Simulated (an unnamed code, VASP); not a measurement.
**Cross-check of MgO between VASP and the unnamed code**

Aim: how closely do two programs agree when they are given the same cell, functional and k mesh?

Main program and level: unnamed code; plane waves, with VASP 6.6.1 beside it; band structure at r2SCANh.

### Step 1. The starting structure

The structure is cubic, space group Fm-3m (No. 225). Conventional cell: a = 4.212 Å, b = 4.212 Å, c = 4.212 Å, α = 90.00°, β = 90.00°, γ = 90.00°. Mg has 6 O at 2.11 Å nearest. Nearest to O lie 6 Mg at 2.11 Å. Farther neighbours and most contacts between anions are not listed.

Structure file:

```cif
data_structure
_symmetry_space_group_name_H-M 'Fm-3m'
_symmetry_Int_Tables_number 225
_cell_length_a 4.2121
_cell_length_b 4.2121
_cell_length_c 4.2121
_cell_angle_alpha 90.000
_cell_angle_beta 90.000
_cell_angle_gamma 90.000
_cell_volume 74.73
loop_
_atom_site_label
_atom_site_type_symbol
_atom_site_symmetry_multiplicity
_atom_site_Wyckoff_symbol
_atom_site_fract_x
_atom_site_fract_y
_atom_site_fract_z
_atom_site_occupancy
Mg1 Mg 4 a 0.00000 0.00000 0.00000 1
O1 O 4 b 0.50000 0.00000 0.00000 1
```

### Step 2. VASP: band structure, r2SCANh

Levels along a path test the potential and the projectors away from the mesh points.

Lines of VASP's logs that name or quote its potential files are left out.

INCAR

```
SYSTEM = MgO
PREC = Accurate
ENCUT = 520
EDIFF = 1E-06
NELM = 100
ISMEAR = 0
SIGMA = 0.02
LREAL = .FALSE.
ALGO = Normal
LHFCALC = .TRUE.
AEXX = 0.1
METAGGA = R2SCAN
LASPH = .TRUE.
NBANDS = 10
PRECFOCK = Fast
HFRCUT = -1
LORBIT = 11
LWAVE = .FALSE.
LCHARG = .FALSE.
KPAR = 4
```

POSCAR

```
MgO
1.0
    0.0000000000      2.1060700000      2.1060700000
    2.1060700000      0.0000000000      2.1060700000
    2.1060700000      2.1060700000      0.0000000000
Mg O
1 1
Direct
    0.0000000000      0.0000000000      0.0000000000
    0.5000000000      0.5000000000      0.5000000000
```

KPOINTS

```
Automatic mesh
0
Gamma
6 6 6
0 0 0
```

KPOINTS_OPT

```
Line mode
6
Line-mode
Reciprocal
  0.00000000   0.00000000   0.00000000 GAMMA
  0.50000000   0.00000000   0.50000000 X

  0.50000000   0.00000000   0.50000000 X
  0.50000000   0.25000000   0.75000000 W

  0.50000000   0.25000000   0.75000000 W
  0.37500000   0.37500000   0.75000000 K

  0.37500000   0.37500000   0.75000000 K
  0.00000000   0.00000000   0.00000000 GAMMA

  0.00000000   0.00000000   0.00000000 GAMMA
  0.50000000   0.50000000   0.50000000 L

  0.50000000   0.50000000   0.50000000 L
  0.62500000   0.25000000   0.62500000 U

  0.62500000   0.25000000   0.62500000 U
  0.50000000   0.25000000   0.75000000 W

  0.50000000   0.25000000   0.75000000 W
  0.50000000   0.50000000   0.50000000 L

  0.50000000   0.50000000   0.50000000 L
  0.37500000   0.37500000   0.75000000 K

  0.62500000   0.25000000   0.62500000 U
  0.50000000   0.00000000   0.50000000 X
```

The projector-augmented-wave data sets are Mg and O (PBE family, release 64).

Run with:

```
mpirun -np 4 vasp_std
```

Numbers of over 12 decimals in the logs are rounded to 6 here.

The log of the run:

```text
[banner, memory and clock lines left out]
running    4 mpi-ranks, on    1 nodes
 distrk:  each k-point on    1 cores,    4 groups
 distr:  one band on    1 cores,    1 groups

 POSCAR found type information on POSCAR MgO
 POSCAR found :  2 types and       2 ions
|                                                                             |
|               ----> ADVICE to this user running VASP <----                  |
|                                                                             |
|     You enforced a specific xc type in the INCAR file but a different       |
|     [... a line on the potential file left out ...]
|     I HOPE YOU KNOW WHAT YOU ARE DOING!                                     |
|                                                                             |

 LDA part: xc-table for (None), standard interpolation
 found WAVECAR, reading the header
 POSCAR, INCAR and KPOINTS ok, starting setup
 FFT: planning ... GRIDC
 FFT: planning ... GRID_SOFT
 FFT: planning ... GRID
 HFRCUT set to (new)   9.876533
 reading WAVECAR
 the WAVECAR file was read successfully
 initial charge from wavefunction
 entering main loop
       N       E                     dE             d eps       ncg     rms          rms(c)
DAV:   1    -0.168884517038E+02   -0.16888E+02   -0.59391E-01   320   0.520E+00    0.402E-01
DAV:   2    -0.168865954632E+02    0.18562E-02   -0.12234E-02   330   0.905E-01    0.217E-01
DAV:   3    -0.168861326379E+02    0.46283E-03   -0.19099E-03   336   0.277E-01    0.153E-01
DAV:   4    -0.168859940685E+02    0.13857E-03   -0.36770E-05   326   0.662E-02    0.924E-02
DAV:   5    -0.168859423907E+02    0.51678E-04   -0.23741E-05   320   0.597E-02    0.525E-02
DAV:   6    -0.168859253036E+02    0.17087E-04   -0.70428E-06   328   0.321E-02    0.309E-02
DAV:   7    -0.168859193987E+02    0.59049E-05   -0.28455E-06   320   0.190E-02    0.185E-02
DAV:   8    -0.168859173198E+02    0.20790E-05   -0.10636E-06   316   0.119E-02    0.112E-02
DAV:   9    -0.168859165316E+02    0.78819E-06   -0.37845E-07   160   0.737E-03
   1 F= -.16885917E+02 E0= -.16885917E+02  d E =-.222288E-12
 Start KPOINTS_OPT (optional k-point list driver)
k-point batch [1-16\60]
       N       E                     dE             ncg
DAV:   1    -0.503600753663E+02   -0.52789E+04      376
DAV:   2    -0.468796698935E+03   -0.41844E+03      364
DAV:   3    -0.478289690539E+03   -0.94930E+01      372
DAV:   4    -0.478337977808E+03   -0.48287E-01      356
DAV:   5    -0.478338100000E+03   -0.12219E-03      362
DAV:   6    -0.478338100617E+03   -0.61640E-06      356
[...]
k-point batch [49-60\60]
       N       E                     dE             ncg
DAV:   1     0.127037635383E+04   -0.44951E+04      296
DAV:   2     0.993548078721E+03   -0.27683E+03      264
DAV:   3     0.987166756074E+03   -0.63813E+01      284
DAV:   4     0.987135132403E+03   -0.31624E-01      272
DAV:   5     0.987135047801E+03   -0.84601E-04      280
DAV:   6     0.987135047379E+03   -0.42193E-06      280
```

Parts of OUTCAR (step 2):

```text
ion  position               nearest neighbor table
   1  0.000  0.000  0.000-   2 2.11   2 2.11   2 2.11   2 2.11   2 2.11   2 2.11
   2  0.500  0.500  0.500-   1 2.11   1 2.11   1 2.11   1 2.11   1 2.11   1 2.11

  LATTYP: Found a face centered cubic cell.
 ALAT       =     4.2121400000

 Subroutine GETGRP returns: Found 48 space group operations
 (whereof 48 operations were pure point group operations)

The static configuration has the point symmetry O_h .

 Found     16 irreducible k-points:

   k-points           NKPTS =     16   k-points in BZ     NKDIM =    216   number of bands    NBANDS=     10

   dimension x,y,z NGX =    24 NGY =   24 NGZ =   24
   dimension x,y,z NGXF=    48 NGYF=   48 NGZF=   48

   ENCUT  =  520.0 eV  38.22 Ry    6.18 a.u.   5.54  5.54  5.54*2*pi/ulx,y,z

   NELECT =       8.0000    total number of electrons

 k-points in reciprocal lattice and weights: Automatic mesh
   0.00000000  0.00000000  0.00000000       0.005
   0.16666667  0.00000000  0.00000000       0.037
   0.33333333  0.00000000  0.00000000       0.037
   0.50000000  0.00000000  0.00000000       0.019
   0.16666667  0.16666667  0.00000000       0.028
   0.33333333  0.16666667  0.00000000       0.111
   0.50000000  0.16666667  0.00000000       0.111
  -0.33333333  0.16666667  0.00000000       0.111
  -0.16666667  0.16666667  0.00000000       0.056
[...]
-0.33333333  0.33333333  0.16666667       0.111
  -0.33333333  0.50000000  0.16666667       0.056

  exchange ACFDT corr.  =         0.00000000  see jH, gK, PRB 81, 115126

 average (electrostatic) potential at core
       1 -36.0431       2 -70.1792

 E-fermi :   2.2666

 k-point     1 :       0.0000    0.0000    0.0000
  band No.  band energies     occupation
      1     -16.5222      2.00000
      2       2.1763      2.00000
      3       2.1763      2.00000
      4       2.1763      2.00000
      5       8.6403      0.00000
      6      19.9605      0.00000
      7      19.9605      0.00000
      8      19.9605      0.00000
      9      24.0630      0.00000
    ...

 k-point     2 :       0.1667    0.0000    0.0000
  band No.  band energies     occupation
      1     -16.2377      2.00000
      2       0.6653      2.00000
      3       1.9908      2.00000
      4       1.9908      2.00000
      5      10.0813      0.00000
      6      17.6216      0.00000
      7      20.5747      0.00000
      8      20.5747      0.00000
      9      24.6319      0.00000
    ...

 k-point     3 :       0.3333    0.0000    0.0000
  band No.  band energies     occupation
      1     -15.6036      2.00000
      2      -1.5856      2.00000
      3       1.6437      2.00000
      4       1.6437      2.00000
      5      11.6522      0.00000
      6      16.5969      0.00000
      7      20.8259      0.00000
      8      20.8259      0.00000
      9      25.4038      0.00000
    ...

  energy-cutoff  :      520.00
  volume of cell :       18.68
      direct lattice vectors                 reciprocal lattice vectors
     0.000000000  2.106070000  2.106070000    -0.237409013  0.237409013  0.237409013
     2.106070000  0.000000000  2.106070000     0.237409013 -0.237409013  0.237409013
     2.106070000  2.106070000  0.000000000     0.237409013  0.237409013 -0.237409013

 POSITION                                       TOTAL-FORCE (eV/Angst)
 -----------------------------------------------------------------------------------
      0.00000      0.00000      0.00000        -0.000000     -0.000000      0.000000
      2.10607      2.10607      2.10607         0.000000      0.000000      0.000000
 -----------------------------------------------------------------------------------
    total drift:                               -0.000000     -0.000000     -0.000000

  FREE ENERGIE OF THE ION-ELECTRON SYSTEM (eV)
  ---------------------------------------------------
  free  energy   TOTEN  =       -16.8859165316 eV

  energy  without entropy=      -16.8859165316  energy(sigma->0) =      -16.88591653

 total charge
# of ion       s       p       d       tot
------------------------------------------
    1        0.139   0.174   0.073   0.387
    2        1.547   3.593   0.000   5.140
--------------------------------------------------
tot          1.686   3.768   0.073   5.527

[... 3 further parts left out ...]
```

(Continued in part 2 of 2.)

[Lines on the potential files, build, host, timing and source positions are cut from VASP's logs without a mark.]

[Logs are printed without paths, hosts, clocks, repeated set-up lines and the standing remarks that a program may print on its own settings, such as how far it seeks lower states.]

[Hosts, paths, dates, database ids (printed as entryN), source tags and the programs' standing remarks are cut or masked in the printed files.]
